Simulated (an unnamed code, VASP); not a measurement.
# TePb: VASP beside the unnamed code

One calculation is typed for both programs; each brings its own data sets. How far apart do they land? The structure shown is the end of the unnamed-code relaxation below.

Main program and level: unnamed code; plane waves, with VASP 6.6.1 beside it; LDA.

## 1. Starting point

The structure is orthorhombic, space group Immm (No. 71). The conventional cell has a = 4.483 Å, b = 4.557 Å, c = 6.379 Å, α = 90.00°, β = 90.00°, γ = 90.00°. Nearest to Te lie 6 Pb at 3.19 to 3.20 Å. Pb has 6 Te at 3.19 to 3.20 Å nearest. Farther neighbours and most contacts between anions are not listed.

Structure file:

```cif
data_structure
_symmetry_space_group_name_H-M 'P 1'
_symmetry_Int_Tables_number 1
_cell_length_a 4.5155
_cell_length_b 4.5155
_cell_length_c 4.5566
_cell_angle_alpha 59.698
_cell_angle_beta 59.698
_cell_angle_gamma 59.528
_cell_volume 65.16
loop_
_atom_site_label
_atom_site_type_symbol
_atom_site_fract_x
_atom_site_fract_y
_atom_site_fract_z
_atom_site_occupancy
Te1 Te 0.50000 0.50000 0.50000 1
Pb2 Pb 0.00000 0.00000 0.00000 1
```

## 2. The unnamed code: relaxation, LDA

The unnamed code runs on its PAW soft_1 files.

This run makes the geometry at which the two programs are then compared.

input.yaml reads:

```yaml
crystal:
  lattice:
    - [0.0159506297, 3.2060765619, 3.1901259322]
    - [3.2060765619, 0.0159506297, 3.1901259322]
    - [3.2220271915, 3.2220271915, 0.0]
  atoms:
    - { symbol: Te, position: [0.5, 0.5, 0.5] }
    - { symbol: Pb, position: [0.0, 0.0, 0.0] }
  conventional_axes: [[0, 0, 1], [1, -1, 0], [1, 1, -1]]
kpoints:
  mp_grid: { grid: [20, 20, 20] }
hamiltonian:
  xc: lda
  pseudopotentials: { kind: paw, paw: { folder: soft_1 }, xc_functional: pbe }
scf:
  occupations: { method: gaussian, width: 0.02 }
output:
  forces: true
  stress: true
  eigenvalues: true
relax:
  adjacent_minimum: "off"
  f_tol: 0.001
  max_steps: 60
  cell: { stress_tol: 0.01, fix: [a, angles] }
```

On the command line:

```sh
> dft run input.yaml --threads 4 --pin off --max-ram 10240MiB --backend cpu --events-out ev --progress --plain --runs-dir out
```

Numbers of over 12 decimals in the logs are rounded to 6 here.

Output:

```text
Engine: dft, aarch64-unknown-linux-gnu
Pseudopotentials: kind: paw
Pseudopotential: Te, paw, valence charge 16, recommended cutoff 420 eV (normal), soft_1/Te.paw
Pseudopotential: Pb, paw, valence charge 14, recommended cutoff 420 eV (normal), soft_1/Pb.paw
Functional definition: SPW92
  exchange = slater_x
  correlation = pw_c
Crystal: 2 atoms, lattice volume = 65.581 Å³
Basis set: ecut = 420 eV, 1259 PW (Γ)
Bands: 19, of which v1, the nominal top of the filled ones, is band 15 counted from 1 (14 counted from 0)
Symmetry: 8 space group operations
Space group: Immm (ITA 71), of the structure as read, at distance tolerance 4.0e-5 Å
k-points: 1166 of 8000
Non-local potential: Te, projectors of the file, l = 0: 2, l = 1: 2, l = 2: 2, l = 3: 1
Non-local potential: Pb, projectors of the file, l = 0: 2, l = 1: 2, l = 2: 2, l = 3: 1
PAW form: soft (Blöchl's): semilocal exchange-correlation on the pseudo side does not see the compensation charge
PAW frozen core: Te, regenerated for the run's functional, and the local potential with it (the file was generated under x = pbe(κ = 0.804, μ = 0.219515), c = pbe(β = 0.066725))
PAW frozen core: Pb, regenerated for the run's functional, and the local potential with it (the file was generated under x = pbe(κ = 0.804, μ = 0.219515), c = pbe(β = 0.066725))
PAW one-centre angular grid: Te, 590 points (default); XC on 64 Gauss nodes
PAW one-centre angular grid: Pb, 590 points (default); XC on 64 Gauss nodes
Initial density: superposition of atomic densities (chi_scale 0.1, normalization cell, long waves kept (reshape's long-wave potential 0.00 eV rms))
Initial wavefunctions: pseudopotential atomic-orbital guess
Functional: x = slater, c = lda
SCF iter   1: F=—  HF=-18432.529061 eV  |F-HF|=—  |Δ(HF+E_count)|=         —  Δρ=2.55e-2  dr2=1.17e0  ethr=3.10e-3  ⟨swp⟩=8.0  Hψ=131901  notcnv=0
preconditioner: auto → none  [insulator: Δε(μ)=0.823 eV  Ē_g=14.265 eV  σ=0.020 eV  W_gap=1.00  n_scr=14 (ndim 8)  ℏωp=20.5 eV  f_vac=0.000  D(μ)=0.00/eV (n_scr^D=0)  ε∞_Penn≈3.1]
SCF iter   2: F=—  HF=-18432.169018 eV  |F-HF|=—  |Δ(HF+E_count)|=   3.60e-1  Δρ=8.74e-3  dr2=9.44e-2  ethr=3.10e-3  ⟨swp⟩=3.8  Hψ=51297  notcnv=0
SCF iter   3: F=—  HF=-18432.131436 eV  |F-HF|=—  |Δ(HF+E_count)|=   3.76e-2  Δρ=2.91e-3  dr2=4.68e-3  ethr=3.15e-4  ⟨swp⟩=3.1  Hψ=54380  notcnv=0
SCF iter   4: F=—  HF=-18432.130114 eV  |F-HF|=—  |Δ(HF+E_count)|=   1.32e-3  Δρ=6.08e-4  dr2=2.06e-4  ethr=1.56e-5  ⟨swp⟩=2.8  Hψ=41077  notcnv=0
SCF iter   5: F=—  HF=-18432.130074 eV  |F-HF|=—  |Δ(HF+E_count)|=   3.92e-5  Δρ=8.02e-5  dr2=4.33e-6  ethr=6.87e-7  ⟨swp⟩=2.5  Hψ=33931  notcnv=0
SCF iter   6: F=—  HF=-18432.130073 eV  |F-HF|=—  |Δ(HF+E_count)|=   1.29e-6  Δρ=1.76e-5  dr2=6.90e-8  ethr=3.33e-10  ⟨swp⟩=5.3  Hψ=129840  notcnv=0
SCF iter   7: F=-18432.130073 eV  HF=-18432.130073 eV  |F-HF|=4.84e-9  |Δ(HF+E_count)|=   5.57e-8  Δρ=3.17e-6  dr2=7.21e-9  ethr=2.30e-10  ⟨swp⟩=3.0  Hψ=83099  notcnv=0
SCF 1 converged in 7 iterations: F = -18432.130073 eV  dr2 = 7.21e-9
  greatest PAW one-centre occupation: 0.999 electrons in one spin orbital (limit 2), on the Te atom at site 0 (counted from 0), in its partial waves of l = 2
relax step   1: F+E_penalty+E_count = -18432.13007313 eV  Δ(F+E_penalty+E_count) = +0.000e0 eV  max|allowed force component| = 1.578e-30 eV/Å  Δτ_max = 0.0000 Å  P = -0.472 GPa  Ω = 65.581 Å³  fix = [a, alpha, beta, gamma]  reactions: a -0.842 GPa  (7 SCF iters, dr2 threshold 1.00e-7 eV, accepted)
[...]
relax step   2: F+E_penalty+E_count = -18432.13084273 eV  Δ(F+E_penalty+E_count) = -7.696e-4 eV  max|allowed force component| = 1.262e-29 eV/Å  Δτ_max = 0.0000 Å  P = -0.110 GPa  Ω = 65.076 Å³  energy of the carried Pulay correction = +1.081e-4 eV  fix = [a, alpha, beta, gamma]  reactions: a -0.462 GPa  (6 SCF iters, dr2 threshold 2.00e-7 eV, accepted)
[...]
relax step   3: F+E_penalty+E_count = -18432.13084373 eV  Δ(F+E_penalty+E_count) = -1.000e-6 eV  max|allowed force component| = 3.944e-30 eV/Å  Δτ_max = 0.0000 Å  P = -0.173 GPa  Ω = 65.162 Å³  energy of the carried Pulay correction = +8.959e-5 eV  fix = [a, alpha, beta, gamma]  reactions: a -0.516 GPa  (6 SCF iters, dr2 threshold 1.75e-8 eV, accepted)
[...]
relax step   4: F+E_penalty+E_count = -18432.13075318 eV  Δ(F+E_penalty+E_count) = +9.055e-5 eV  max|allowed force component| = 2.367e-30 eV/Å  Δτ_max = 0.0000 Å  P = -0.174 GPa  Ω = 65.162 Å³  fix = [a, alpha, beta, gamma]  reactions: a -0.516 GPa  stress off target by 2.91e-3 GPa on what of the cell is left free  SCF on the basis re-selected at this cell (its energy is not comparable with the rows above)  (9 SCF iters)
basis re-selected at this cell: Δ(F+E_penalty+E_count) = +9.055e-5 eV, ΔP = -0.000 GPa vs the last step (what re-selecting the basis moved, of the pressure what is left beyond the Pulay correction that the steps carried, after the strain that the cell walked since its last selection, with what the two solves' SCF thresholds leave and, on support functions, any second-order correction that the steps lacked; it is no m [...]
SCF converged after 9 iterations
Free energy (F): -18432.130753 eV
Harris-Foulkes:  -18432.130753 eV  (|F-HF|=1.09e-11)
Internal energy: -18432.130753 eV  (E = F + TS)
E sigma→0 (E₀):  -18432.130753 eV
Fermi energy:    9.279976 eV
--- Per-component energies (eV) ---
  E_band       = -308.984528
  E_kinetic    = 466.975400
  E_local      = -2674.730119  (includes V_loc(G=0)·N_el)
  E_nonlocal   = 381.248428
  E_hartree    = 1214.525324
  E_xc         = -327.235131
  E_vxc        = -242.439230  (∫ρ·V_xc dr)
  E_paw        = -14607.421943  (= ΣΔE_a)
  E_vpaw       = -669.089721  (= ΣTr[D̂ρ^β])
  E_aug_tail   = 0.000066  (compensation charges beyond the density's cutoff)
  E_ewald      = -2886.093796
  E_core_change = 0.601018  (= ΣΔE_core)
  E_smearing   = -0.000000  (= −TS)
  E_closure    = 0.000000  (closes the sum)
  Σ components = -18432.130753   (vs F -18432.130753, Δ=0.00e0)
--- Forces (eV/Å), atoms counted from 1 ---
  atom   1  Te     0.00000000     0.00000000     0.00000000
  atom   2  Pb     0.00000000     0.00000000     0.00000000
  max |Σ_I F_I| component: 7.89e-30 eV/Å
--- Stress (GPa, compression-positive) ---
       -0.259124      -0.257148       0.000000
       -0.257148      -0.259124       0.000000
        0.000000       0.000000      -0.002906
  P = ⅓ Tr σ = -0.1737 GPa (-1.737 kbar)
--- Band table (eV; the first three rows and the last of 1166) ---
  k-point 0: bands = [... 11 lower, 3.3407, 7.4735, 7.5239, 7.6189, 13.0027, 13.0466, 13.0696, 14.6736]
  k-point 1: bands = [... 11 lower, 3.2568, 7.5026, 7.5545, 7.6251, 12.8895, 12.8910, 12.9466, 14.6446]
  k-point 2: bands = [... 11 lower, 3.0219, 7.5358, 7.6440, 7.6845, 12.4965, 12.6010, 12.6453, 14.5678]
  k-point 1165: bands = [... 11 lower, 1.5288, 4.2259, 5.9252, 6.0882, 12.1446, 14.4864, 14.5421, 15.8266]
--- Relaxed structure (3 steps of the walk, 3 accepted, 1 SCFs on fresh bases) ---
  F+E_penalty+E_count = -18432.13075318 eV   max|allowed force component| = 2.367e-30 eV/Å   (the final SCF, on the basis selected at the relaxed cell)
  cell:  # Å, volume = 65.1622 Å³
    - [0.025929, 3.196098, 3.189732]
    - [3.196098, 0.025929, 3.189732]
    - [3.2220271915, 3.2220271915, -5.049999837482643e-11]
  atoms:
    - { symbol: Te, position: [0.5, 0.5, 0.5] }
    - { symbol: Pb, position: [0, 0, 0] }
```

It took 1.8 min on 4 threads of Arm Neoverse V1, shared host; peak memory 1.4 GiB.

## 3. VASP: single point, LDA, pair 1

The same cell, functional (in two slightly different forms), mesh and smearing now go to VASP, with its own data sets.

Lines of VASP's logs that name or quote its potential files are left out.

INCAR reads:

```
SYSTEM = TePb
PREC = Accurate
ENCUT = 500
EDIFF = 1E-06
NELM = 120
ISMEAR = 0
SIGMA = 0.02
LREAL = .FALSE.
ALGO = Normal
GGA = PW92
NBANDS = 16
LORBIT = 11
LWAVE = .FALSE.
LCHARG = .FALSE.
ISIF = 2
LASPH = .TRUE.
GGA_COMPAT = .FALSE.
EFERMI = MIDGAP
KPAR = 2
```

POSCAR reads:

```
TePb
1.0
    0.0259289525      3.1960982390      3.1897316008
    3.1960982390      0.0259289525      3.1897316008
    3.2220271915      3.2220271915     -0.0000000001
Te Pb
1 1
Direct
    0.5000000000      0.5000000000      0.5000000000
    0.0000000000      0.0000000000      1.0000000000
```

KPOINTS reads:

```
Automatic mesh
0
Gamma
20 20 20
0 0 0
```

Potentials, in the order of the species: Te and Pb_d (LDA family, release 64).

On the command line:

```sh
> mpirun -np 2 vasp_std
```

Output:

```text
[banner, memory and clock lines left out]
running    2 mpi-ranks, on    1 nodes
 distrk:  each k-point on    1 cores,    2 groups
 distr:  one band on    1 cores,    1 groups

 POSCAR found type information on POSCAR TePb
 POSCAR found :  2 types and       2 ions
|                                                                             |
|               ----> ADVICE to this user running VASP <----                  |
|                                                                             |
|     You enforced a specific xc type in the INCAR file but a different       |
|     [... a line on the potential file left out ...]
|     I HOPE YOU KNOW WHAT YOU ARE DOING!                                     |
|                                                                             |

 LDA part: xc-table for (Slater(with rela. corr.)+PW92), standard interpolation
 POSCAR, INCAR and KPOINTS ok, starting setup
 FFT: planning ... GRIDC
 FFT: planning ... GRID_SOFT
 FFT: planning ... GRID
 WAVECAR not read
 entering main loop
       N       E                     dE             d eps       ncg     rms          rms(c)
DAV:   1     0.147476526214E+03    0.14748E+03   -0.90679E+03 37408   0.118E+03
DAV:   2     0.809599779388E+00   -0.14667E+03   -0.14304E+03 40272   0.305E+02
DAV:   3    -0.864110774279E+01   -0.94507E+01   -0.94063E+01 48624   0.826E+01
DAV:   4    -0.887498231637E+01   -0.23387E+00   -0.23383E+00 48568   0.155E+01
DAV:   5    -0.888313283577E+01   -0.81505E-02   -0.81504E-02 53768   0.239E+00    0.361E+00
DAV:   6    -0.877433709003E+01    0.10880E+00   -0.24152E-01 55304   0.374E+00    0.226E+00
DAV:   7    -0.876678039135E+01    0.75567E-02   -0.65424E-02 51096   0.134E+00    0.899E-01
DAV:   8    -0.876614681810E+01    0.63357E-03   -0.73692E-03 47504   0.858E-01    0.109E-01
DAV:   9    -0.876608618672E+01    0.60631E-04   -0.84605E-04 58496   0.279E-01    0.306E-02
DAV:  10    -0.876608279150E+01    0.33952E-05   -0.55738E-05 48168   0.580E-02    0.228E-02
DAV:  11    -0.876608386266E+01   -0.10712E-05   -0.10295E-05 51864   0.182E-02    0.722E-03
DAV:  12    -0.876608392878E+01   -0.66122E-07   -0.63128E-07 29712   0.982E-03
   1 F= -.87660839E+01 E0= -.87660839E+01  d E =-.525104E-67
```

Parts of OUTCAR (step 3):

```text
ion  position               nearest neighbor table
   1  0.500  0.500  0.500-   2 3.19   2 3.19   2 3.20   2 3.20   2 3.20   2 3.20
   2  0.000  0.000  0.000-   1 3.19   1 3.19   1 3.20   1 3.20   1 3.20   1 3.20

  LATTYP: Found a body centered orthorhombic cell.
 ALAT       =     4.4832964000
 B/A-ratio  =     1.0163580870
 C/A-ratio  =     1.4229403172

 Subroutine GETGRP returns: Found  8 space group operations
 (whereof  8 operations were pure point group operations)

The static configuration has the point symmetry D_2h.

 Found   1166 irreducible k-points:

   k-points           NKPTS =   1166   k-points in BZ     NKDIM =   1166   number of bands    NBANDS=     16

   dimension x,y,z NGX =    36 NGY =   36 NGZ =   36
   dimension x,y,z NGXF=    72 NGYF=   72 NGZF=   72

   ENCUT  =  500.0 eV  36.75 Ry    6.06 a.u.   8.23  8.23  8.31*2*pi/ulx,y,z

   NELECT =      20.0000    total number of electrons

 k-points in reciprocal lattice and weights: Automatic mesh
   0.00000000  0.00000000  0.00000000       0.000
   0.05000000  0.00000000 -0.00000000       0.001
   0.10000000 -0.00000000 -0.00000000       0.001
   0.15000000 -0.00000000  0.00000000       0.001
   0.20000000 -0.00000000 -0.00000000       0.001
   0.25000000 -0.00000000  0.00000000       0.001
   0.30000000 -0.00000000  0.00000000       0.001
   0.35000000  0.00000000 -0.00000000       0.001
   0.40000000  0.00000000 -0.00000000       0.001
[...]
0.25000000  0.25000000  0.50000000       0.000
  -0.25000000  0.25000000  0.50000000       0.000

 average (electrostatic) potential at core
       1 -88.8320       2 -91.3479

 E-fermi :   6.1635

 k-point     1 :       0.0000    0.0000    0.0000
  band No.  band energies     occupation
    ...
      6      -6.4699      2.00000
      7       0.2888      2.00000
      8       4.3361      2.00000
      9       4.3866      2.00000
     10       4.4816      2.00000
     11       9.8704      0.00000
     12       9.9143      0.00000
     13       9.9373      0.00000
     14      11.4827      0.00000
     15      11.5941      0.00000
    ...

 k-point     2 :       0.0500    0.0000   -0.0000
  band No.  band energies     occupation
    ...
      6      -6.4470      2.00000
      7       0.2065      2.00000
      8       4.3430      2.00000
      9       4.4056      2.00000
     10       4.5168      2.00000
     11       9.7139      0.00000
     12       9.7917      0.00000
     13       9.8096      0.00000
     14      11.5348      0.00000
     15      11.5597      0.00000
    ...

 k-point     3 :       0.1000   -0.0000   -0.0000
  band No.  band energies     occupation
    ...
      6      -6.3789      2.00000
      7      -0.0245      2.00000
      8       4.3641      2.00000
      9       4.4376      2.00000
     10       4.6323      2.00000
     11       9.3198      0.00000
     12       9.4781      0.00000
     13       9.4972      0.00000
     14      11.4420      0.00000
     15      11.6817      0.00000
    ...

  Total       -0.0788952     -0.0788952      0.0262591     -0.1042845      0.0000000      0.0000000
  in kB       -1.9398377     -1.9398377      0.6456459     -2.5640973      0.0000000      0.0000000
  external PRESSURE =      -1.0780099 kB  Pullay stress =       0.0000000 kB

  energy-cutoff  :      500.00
  volume of cell :       65.16
      direct lattice vectors                 reciprocal lattice vectors
     0.025928953  3.196098239  3.189731601    -0.157720284  0.157720284  0.156753001
     3.196098239  0.025928953  3.189731601     0.157720284 -0.157720284  0.156753001
     3.222027192  3.222027192 -0.000000000     0.155181806  0.155181806 -0.156753001

 POSITION                                       TOTAL-FORCE (eV/Angst)
 -----------------------------------------------------------------------------------
      3.22203      3.22203      3.18973        -0.000000      0.000000      0.000000
      0.00000      0.00000      0.00000         0.000000     -0.000000     -0.000000
 -----------------------------------------------------------------------------------
    total drift:                               -0.000000      0.000000      0.000000

  FREE ENERGIE OF THE ION-ELECTRON SYSTEM (eV)
  ---------------------------------------------------
  free  energy   TOTEN  =        -8.7660839288 eV

  energy  without entropy=       -8.7660839288  energy(sigma->0) =       -8.76608393

 total charge
# of ion       s       p       d       tot
------------------------------------------
    1        1.383   2.004   0.022   3.410
    2        1.456   0.617   9.831  11.904
--------------------------------------------------
tot          2.839   2.622   9.853  15.314

[... 3 further parts left out ...]
```

The run ends at a pressure of -0.11 GPa.

## 4. Side by side

Known differences besides the potentials themselves: the data sets hold 30 valence electrons in the unnamed code (on its PAW soft_1 files) and 20 in VASP; the cutoff is 420 eV in the unnamed code and 500 eV in VASP; VASP's log shows a relativistic correction to its local exchange, the unnamed code's none; the unnamed code's pressure holds a Pulay correction, VASP's none. Total energies have different zeros and are not compared.

The two programs side by side:

```
              quantity  unnamed  VASP  difference
        pressure (GPa)   -0.17  -0.11       -0.07
gap on the k mesh (eV)   0.499  0.478      +0.020
```

A gap on the mesh is an upper bound, since the band edges may lie between its points; neither run holds spin-orbit coupling, which can move the band edges of a compound of Pb.

## 5. The unnamed code: relaxation, LDA

This run makes the geometry at which the two programs are then compared. The cell compared in this pair holds 65.39 Å³, against 65.16 Å³ for the pair before.

The structure compared here is the end of the unnamed-code relaxation.

Changes to input.yaml since step 2:

```diff
@@ -2,5 +2,5 @@
   lattice:
-    - [0.0159506297, 3.2060765619, 3.1901259322]
-    - [3.2060765619, 0.0159506297, 3.1901259322]
-    - [3.2220271915, 3.2220271915, 0.0]
+    - [0.0418795822, 3.2120488687, 3.1897316008]
+    - [3.2120488687, 0.0418795822, 3.1897316008]
+    - [3.2539284508, 3.2539284508, -1.0e-10]
   atoms:
```

On the command line:

```sh
> dft run input.yaml --threads 4 --pin off --max-ram 10240MiB --backend cpu --events-out ev --progress --plain --runs-dir out
```

Output:

```text
[...]
Crystal: 2 atoms, lattice volume = 65.807 Å³
Basis set: ecut = 420 eV, 1279 PW (Γ)
Bands: 19, of which v1, the nominal top of the filled ones, is band 15 counted from 1 (14 counted from 0)
Symmetry: 8 space group operations
[...]
k-points: 1166 of 8000
[...]
k-point 1165: bands = [... 11 lower, 1.4623, 4.1946, 5.8095, 6.1318, 12.1056, 14.3867, 14.4974, 15.7652]
--- Relaxed structure (3 steps of the walk, 3 accepted, 1 SCFs on fresh bases) ---
[...]
cell:  # Å, volume = 65.3888 Å³
    - [0.051677, 3.202252, 3.189153]
    - [3.202252, 0.051677, 3.189153]
    - [3.2539284508, 3.2539284508, -1.0100631561425022e-10]
  atoms:
    - { symbol: Te, position: [0.5, 0.5, 0.500000] }
    - { symbol: Pb, position: [0, 0, 0] }
[key lines of the parts left out:]
SCF converged after 9 iterations
Free energy (F): -18432.127664 eV
Fermi energy:    9.216513 eV
P = ⅓ Tr σ = -0.3433 GPa (-3.433 kbar)
```

The job ended after 1.7 min (4 threads of Arm Neoverse V1, shared host; peak memory 1.4 GiB).

(Continued in part 2 of 2.)

[Lines on the potential files, build, host, timing and source positions are cut from VASP's logs without a mark.]

[Logs are printed without paths, hosts, clocks, repeated set-up lines and the standing remarks that a program may print on its own settings, such as how far it seeks lower states.]

[Hosts, paths, dates, database ids (printed as entryN), source tags and the programs' standing remarks are cut or masked in the printed files.]

[VASP runs that did not converge can be left out without a line of their own.]
